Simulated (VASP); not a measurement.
# NiTe2 (Melonite) (P-3m1) in VASP: further runs, part 2 of 2

VASP 6.6.1. Earlier steps stand in the parts before.

**4. Single point, PBEsol, collinear spin, typed start**

This run uses another cell than the first one, of 23.71 Å³/atom, 1.083 times its volume.

INCAR reads:

```
SYSTEM = NiTe2
  ALGO = Normal
  EDIFF = 1E-6
  ENCUT = 520
  GGA = PS
  ISIF = 2
  ISMEAR = 1
  ISPIN = 2
  LASPH = .True.
  LCHARG = .True.
  LELF = .True.
  LMAXMIX = 4
  LORBIT = 11
  LREAL = .False.
  LVHAR = .True.
  LWAVE = .False.
  MAGMOM = 2 0 0
  NBANDS = 22
  NELM = 150
  PREC = Accurate
  SIGMA = 0.15
```

KPOINTS reads:

```
k-points
0
Gamma
  8 8 5
  0 0 0
```

POSCAR reads:

```
NiTe2
1.0
    3.9118084581      0.0000000000      0.0000000000
   -1.9559042291      3.3877254144      0.0000000000
    0.0000000000      0.0000000000      5.3667053620
Ni Te
1 2
Direct
    0.0000000000      0.0000000000      0.0000000000
    0.3333333333      0.6666666667      0.2500000000
    0.6666666667      0.3333333333      0.7500000000
```

Potentials or basis: VASP PAW PBE potentials, release 64 (Ni, Te).

Started as:

```bash
$ cat potpaw_PBE.64/Ni/POTCAR potpaw_PBE.64/Te/POTCAR > POTCAR
$ mpirun -np 1 vasp_std > vasp.out
```

OUTCAR:

```text
SYSTEM = NiTe2
   EDIFF = 1E-6
   ENCUT = 520
   GGA = PS
   ISIF = 2
   ISMEAR = 1
   ISPIN = 2
   LASPH = .True.
   LORBIT = 11
   LREAL = .False.
   NELM = 150
   PREC = Accurate

 ion  position               nearest neighbor table
   1  0.000  0.000  0.000-   2 2.63   3 2.63   3 2.63   2 2.63   3 2.63   2 2.63
   2  0.333  0.667  0.250-   1 2.63   1 2.63   1 2.63   3 3.51   3 3.51   3 3.51   3 3.51   3 3.51
                             3 3.51
   3  0.667  0.333  0.750-   1 2.63   1 2.63   1 2.63   2 3.51   2 3.51   2 3.51   2 3.51   2 3.51
                             2 3.51

  LATTYP: Found a hexagonal cell.
 ALAT       =     3.9118084581
 C/A-ratio  =     1.3719243719

  Lattice vectors:

 A1 = (   3.9118084581,   0.0000000000,   0.0000000000)
 A2 = (  -1.9559042291,   3.3877254144,   0.0000000000)
 A3 = (   0.0000000000,   0.0000000000,   5.3667053620)

Analysis of symmetry for initial positions (statically):
=====================================================================
 Subroutine PRICEL returns:
 Original cell was already a primitive cell.

 Routine SETGRP: Setting up the symmetry group for a
 hexagonal supercell.

 Subroutine GETGRP returns: Found 12 space group operations
 (whereof 12 operations were pure point group operations)
 out of a pool of 24 trial point group operations.

The static configuration has the point symmetry D_3d.

Analysis of symmetry for dynamics (positions and initial velocities):
=====================================================================
 Subroutine PRICEL returns:
 Original cell was already a primitive cell.

 Routine SETGRP: Setting up the symmetry group for a
 hexagonal supercell.

 Subroutine GETGRP returns: Found 12 space group operations
 (whereof 12 operations were pure point group operations)
 out of a pool of 24 trial point group operations.

The dynamic configuration has the point symmetry D_3d.

Analysis of structural, dynamic, and magnetic symmetry:
=====================================================================
 Subroutine PRICEL returns:
 Original cell was already a primitive cell.

 Routine SETGRP: Setting up the symmetry group for a
 hexagonal supercell.

 Subroutine GETGRP returns: Found 12 space group operations
 (whereof 12 operations were pure point group operations)
 out of a pool of 24 trial point group operations.

The overall configuration has the point symmetry D_3d.

 Subroutine INISYM returns: Found 12 space group operations
 (whereof 12 operations are pure point group operations),
 and found     1 'primitive' translations

----------------------------------------------------------------------------------------

                                     Primitive cell

  volume of cell :      71.1203

  direct lattice vectors                    reciprocal lattice vectors
     3.911808458  0.000000000  0.000000000     0.255636239  0.147591655  0.000000000
    -1.955904229  3.387725414  0.000000000     0.000000000  0.295183310  0.000000000
     0.000000000  0.000000000  5.366705362     0.000000000  0.000000000  0.186334060

  length of vectors
     3.911808458  3.911808384  5.366705362     0.295183304  0.295183310  0.186334060

  position of ions in fractional coordinates (direct lattice)
     0.000000000  0.000000000  0.000000000
[... 79 lines left out ...]
   NELM   =    150;   NELMIN=  2; NELMDL= -5     # of ELM steps
   EDIFF  = 0.1E-05   stopping-criterion for ELM
   LREAL  =      F    real-space projection
   EDIFFG = 0.1E-04   stopping-criterion for IOM
   NSW    =      0    number of steps for IOM
   IBRION =     -1    ionic relax: 0-MD 1-quasi-New 2-CG
   NFREE  =      0    steps in history (QN), initial steepest desc. (CG)
   ISIF   =      2    stress and relaxation
   ISYM   =      2    0-nonsym 1-usesym 2-fastsym
   POTIM  = 0.5000    time-step for ionic-motion
   TEBEG  =    0.0;   TEEND  =   0.0 temperature during run
   PSTRESS=    0.0 pullay stress
   NELECT =      22.0000    total number of electrons
   NUPDOWN=      -1.0000    fix difference up-down
   EMIN   =  10.00;   EMAX   =-10.00  energy-range for DOS
   EFERMI =   0.00;   METHOD = LEGACY
   ISMEAR =     1;   SIGMA  =   0.15  broadening in eV -4-tet -1-fermi 0-gaus
   EFERMI_NEDOS =   21; number of points for ismear=-14 and -15
   IALGO  =     38    algorithm
   IMIX   =      4    mixing-type and parameters
     AMIX     =   0.40;   BMIX     =  1.00
     AMIX_MAG =   1.60;   BMIX_MAG =  1.00
  volume/ion in A,a.u.               =      23.71       159.98
  Fermi-wavevector in a.u.,A,eV,Ry     =   1.107179  2.092265 16.678641  1.225846
  Thomas-Fermi vector in A             =   2.243690
   LORBIT       =     11    0 simple, 1 ext, 2 COOP (PROOUT), +10 PAW based schemes
   GGA     = PS    functional components
   LHFCALC =     F    Hartree Fock is set to
   AEXX    =    0.0000 exact exchange contribution
   IVDW    =     0    specifies the selected vdW correction
   LEPSILON=     F    determine dielectric tensor
   LRPA    =     F    only Hartree local field effects (RPA)
 spin polarized calculation
 Methfessel and Paxton  Order N= 1 SIGMA  =   0.15
  energy-cutoff  :      520.00
  volume of cell :       71.12
 maximum number of plane-waves:      1945
 NGX is ok and might be reduce to    30
   NGX = 15   NGY = 15   NGZ = 19

 number of electron      22.0000000 magnetization      -0.0024730

 number of electron      22.0000000 magnetization       0.0016205

 Free energy of the ion-electron system (eV)
  ---------------------------------------------------
  ext. energy  EPLUGINS =         0.00000000
  ---------------------------------------------------
  free energy    TOTEN  =       -13.87298671 eV

  energy without entropy =      -13.86637304  energy(sigma->0) =      -13.87078216

 E-fermi :   7.3562     XC(G=0): -10.3833

 val. band max:        7.3502821365   @ k =  -0.1250   0.3750   0.2000
 cond. band min:       7.3664065632   @ k =   0.0000   0.1250   0.2000
 fundamental gap:      0.0161244267
 Fermi energy:         7.3561512973

 spin component 1

 k-point     1 :       0.0000    0.0000    0.0000
  band No.  band energies     occupation
      1      -6.0469      1.00000
      2      -2.9819      1.00000
      3       1.5949      1.00000
      4       4.0085      1.00000
      5       4.0085      1.00000
      6       5.4162      1.00000
[... 589 lines left out ...]
     21      19.1643      0.00000
     22      20.5162      0.00000

 [... further k-points ...]

 spin component 2

 k-point     1 :       0.0000    0.0000    0.0000
  band No.  band energies     occupation
      1      -6.0467      1.00000
      2      -2.9817      1.00000
      3       1.5951      1.00000
      4       4.0093      1.00000
      5       4.0093      1.00000
      6       5.4171      1.00000
[... 589 lines left out ...]
     21      19.1646      0.00000
     22      20.5165      0.00000

 [... further k-points ...]

------------------------ aborting loop because EDIFF is reached ----------------------------------------

  FORCE on cell =-STRESS in cart. coord.  units (eV):
  Direction    XX          YY          ZZ          XY          YZ          ZX
  --------------------------------------------------------------------------------------
  -------------------------------------------------------------------------------------
  Total       -2.5662499     -2.5662498     -2.5694746      0.0000000     -0.0000000      0.0000000
  in kB      -57.8117338    -57.8117309    -57.8843791      0.0000000     -0.0000000      0.0000000
  external PRESSURE =     -57.8359480 kB  Pullay stress =       0.0000000 kB

 VOLUME and BASIS-vectors are now :
 -----------------------------------------------------------------------------
  energy-cutoff  :      520.00
  volume of cell :       71.12
      direct lattice vectors                 reciprocal lattice vectors
     3.911808458  0.000000000  0.000000000     0.255636239  0.147591655  0.000000000
    -1.955904229  3.387725414  0.000000000     0.000000000  0.295183310  0.000000000
     0.000000000  0.000000000  5.366705362     0.000000000  0.000000000  0.186334060

 POSITION                                       TOTAL-FORCE (eV/Angst)
 -----------------------------------------------------------------------------------
      0.00000      0.00000      0.00000         0.000000      0.000000      0.000000
     -0.00000      2.25848      1.34168         0.000000      0.000000     -0.432572
      1.95590      1.12924      4.02503        -0.000000      0.000000      0.432572
 -----------------------------------------------------------------------------------
    total drift:                                0.000000      0.000000     -0.000000

  FREE ENERGIE OF THE ION-ELECTRON SYSTEM (eV)
  ---------------------------------------------------
  free  energy   TOTEN  =       -13.8729867147 eV

  energy  without entropy=      -13.8663730387  energy(sigma->0) =      -13.87078216

 total charge

# of ion       s       p       d       tot
------------------------------------------
    1        0.422   0.453   8.375   9.249
    2        1.404   1.835   0.054   3.294
    3        1.404   1.835   0.054   3.294
--------------------------------------------------
tot          3.230   4.123   8.483  15.837

 magnetization (x)

# of ion       s       p       d       tot
------------------------------------------
    1       -0.000   0.000   0.001   0.001
    2        0.000   0.000   0.000   0.000
    3        0.000   0.000   0.000   0.000
--------------------------------------------------
tot          0.000   0.000   0.001   0.001
```

stdout:

```text
POSCAR found type information on POSCAR NiTe
 POSCAR found :  2 types and       3 ions
 scaLAPACK will be used
 -----------------------------------------------------------------------------
|                                                                             |
|                                                                             |
|     You enforced a specific xc type in the INCAR file but a different       |
|     I HOPE YOU KNOW WHAT YOU ARE DOING!                                     |
|                                                                             |
 -----------------------------------------------------------------------------

 LDA part: xc-table for (Slater+PW92), standard interpolation
 POSCAR, INCAR and KPOINTS ok, starting setup
 FFT: planning ... GRIDC
 FFT: planning ... GRID_SOFT
 FFT: planning ... GRID
 WAVECAR not read
 entering main loop
```

It took 1.7 min on 1 thread of Intel Xeon Platinum 8488C (Sapphire Rapids), shared host; peak memory 0.27 GiB.

Results:

* Free energy: -13.8730 eV
* Pressure: -5.8 GPa
* Largest force: 0.433 eV/Å
* Band gap on the k mesh: none (metal or under the smearing width)
* Net moment: 0.00 μB per cell
* Valence electrons inside the program's atomic spheres: Ni 9.25; Te 3.29

Forces in eV/Å, atoms in the order of the input:
```
Ni   0.000  0.000  0.000
Te   0.000  0.000 -0.433
Te   0.000  0.000  0.433
```

Caveat: the starting moments collapsed, and a magnetic state may lie lower; the PAW data sets were made with another functional, which shifts forces and pressure a little. Spin-orbit coupling is left out, which matters for the levels of Te.

**5. Single point, PBEsol, collinear spin, typed start**

This run uses another cell than the first one, of 24.62 Å³/atom, 1.125 times its volume.

INCAR reads:

```
SYSTEM = NiTe2
PREC     = Accurate       ! precision mode
ENCUT    = 520            ! plane-wave cutoff, eV
EDIFF    = 1E-7           ! SCF threshold, eV
ISMEAR   = 1              ! smearing method
SIGMA    = 0.15           ! smearing width, eV
LREAL    = .False.        ! projectors in reciprocal space
LASPH    = .True.         ! aspherical terms in the spheres
NELM     = 150            ! most SCF steps
ALGO     = Normal         ! electronic algorithm
ISIF     = 2              ! what is computed and relaxed
LWAVE    = .False.        ! write WAVECAR
LCHARG   = .False.        ! write CHGCAR
ISPIN    = 2              ! spin polarisation
MAGMOM   = 2 0 0          ! initial moments
LORBIT   = 11             ! projections on sites
LMAXMIX  = 4              ! l up to which the mixer works
GGA      = PS             ! functional
NBANDS   = 22             ! bands
```

KPOINTS reads:

```
regular mesh
0
Gamma
  8 8 5
  0 0 0
```

POSCAR reads:

```
NiTe2
1.0
    3.9613302781      0.0000000000      0.0000000000
   -1.9806651390      3.4306125674      0.0000000000
    0.0000000000      0.0000000000      5.4346455537
Ni Te
1 2
Direct
    0.0000000000      0.0000000000      0.0000000000
    0.3333333333      0.6666666667      0.2500000000
    0.6666666667      0.3333333333      0.7500000000
```

Started as:

```bash
$ cat potpaw_PBE.64/Ni/POTCAR potpaw_PBE.64/Te/POTCAR > POTCAR
$ mpirun -np 1 vasp_std > vasp.out
```

It took 1.8 min on 1 thread of Intel Xeon Platinum 8488C (Sapphire Rapids), shared host; peak memory 0.27 GiB.

Results (log left out):

| Quantity | Value |
| --- | --- |
| Free energy | -13.7554 eV |
| Pressure | -7.9 GPa |
| Largest force | 0.637 eV/Å |
| Band gap on the k mesh | none (metal or under the smearing width) |
| Net moment | 0.00 μB per cell |
| Valence electrons inside the program's atomic spheres | Ni 9.19; Te 3.28 |

Forces on the atoms (eV/Å):
```
Ni   0.000  0.000  0.000
Te   0.000  0.000 -0.637
Te   0.000  0.000  0.637
```

Stress tensor (GPa, compression positive):
```
-8.06  0.00  0.00
 0.00 -8.06  0.00
 0.00  0.00 -7.64
```

Levels at points of the mesh, in eV from the Fermi level:
Spin up:
```
           k point  band 8  band 9  band 10  band 11  band 12  band 13  band 14  band 15
(0.00, 0.00, 0.00)   -1.42    0.29     0.29     0.88     0.88     2.05     3.62     4.91
(0.50, 0.00, 0.00)   -2.57   -1.67    -1.65    -1.55     0.04     1.81     3.33     5.64
```
Spin down:
| k point | band 7 | band 8 | band 9 | band 10 | band 11 | band 12 | band 13 | band 14 | band 15 | band 16 |
| --- | --- | --- | --- | --- | --- | --- | --- | --- | --- | --- |
| (0.00, 0.00, 0.00) | -1.82 | -1.42 | 0.29 | 0.29 | 0.88 | 0.88 | 2.05 | 3.62 | 4.91 | 6.34 |
| (0.50, 0.00, 0.00) | -2.72 | -2.57 | -1.67 | -1.65 | -1.55 | 0.04 | 1.81 | 3.33 | 5.64 | 5.70 |

Caveat: the starting moments collapsed, and a magnetic state may lie lower; the PAW data sets were made with another functional, which shifts forces and pressure a little. Spin-orbit coupling is left out, which matters for the levels of Te.

**6. Single point, PBEsol, collinear spin, typed start**

This run uses another cell than the first one, of 25.53 Å³/atom, 1.167 times its volume.

INCAR reads:

```
PREC = Accurate ; ENCUT = 520
EDIFF = 1E-6 ; ISMEAR = 1
SIGMA = 0.15 ; LREAL = F
LASPH = T ; NELM = 150
ALGO = Normal ; ISIF = 2
LWAVE = F ; LCHARG = F
ISPIN = 2 ; MAGMOM = 2 0 0
LORBIT = 11 ; LMAXMIX = 4
GGA = PS ; NBANDS = 22
```

KPOINTS reads:

```
regular mesh
0
Gamma
  8 8 5
```

POSCAR reads:

```
NiTe2
1.0
    4.0096439454      0.0000000000      0.0000000000
   -2.0048219727      3.4724534296      0.0000000000
    0.0000000000      0.0000000000      5.5009282515
Ni Te
1 2
Direct
    0.0000000000      0.0000000000      0.0000000000
    0.3333333333      0.6666666667      0.2500000000
    0.6666666667      0.3333333333      0.7500000000
```

Potentials or basis: VASP PAW PBE potentials, release 64 (Ni, Te).

Started as:

```bash
$ cat potpaw_PBE.64/Ni/POTCAR potpaw_PBE.64/Te/POTCAR > POTCAR
$ mpirun -np 1 vasp_std > vasp.out
```

Run time: 3.6 min. Hardware: 1 thread of AMD EPYC 7R13, shared host; peak memory 0.25 GiB.

Results (log left out):

```
Free energy                                           : -13.6061 eV
Pressure                                              : -9.5 GPa
Largest force                                         : 0.807 eV/Å
Band gap on the k mesh                                : none (metal or under the smearing width)
Net moment                                            : 0.00 μB per cell
Valence electrons inside the program's atomic spheres : Ni 9.13; Te 3.26
```

Forces on the atoms (eV/Å):
```
Ni   0.000  0.000  0.000
Te   0.000  0.000 -0.807
Te   0.000  0.000  0.807
```

Stress tensor (GPa, compression positive):
```
-9.75  0.00  0.00
 0.00 -9.75  0.00
 0.00  0.00 -8.98
```

Levels at points of the mesh, in eV from the Fermi level:
Spin up:
| k point | band 8 | band 9 | band 10 | band 11 | band 12 | band 13 | band 14 | band 15 |
| --- | --- | --- | --- | --- | --- | --- | --- | --- |
| (0.00, 0.00, 0.00) | -1.33 | 0.26 | 0.26 | 0.84 | 0.84 | 1.92 | 3.64 | 4.66 |
| (0.50, 0.00, 0.00) | -2.45 | -1.57 | -1.55 | -1.47 | 0.06 | 1.71 | 3.34 | 5.58 |
Spin down:
```
           k point  band 8  band 9  band 10  band 11  band 12  band 13  band 14  band 15
(0.00, 0.00, 0.00)   -1.33    0.26     0.26     0.84     0.84     1.92     3.64     4.66
(0.50, 0.00, 0.00)   -2.45   -1.57    -1.55    -1.47     0.06     1.71     3.34     5.58
```

Caveat: the starting moments collapsed, and a magnetic state may lie lower; the PAW data sets were made with another functional, which shifts forces and pressure a little.
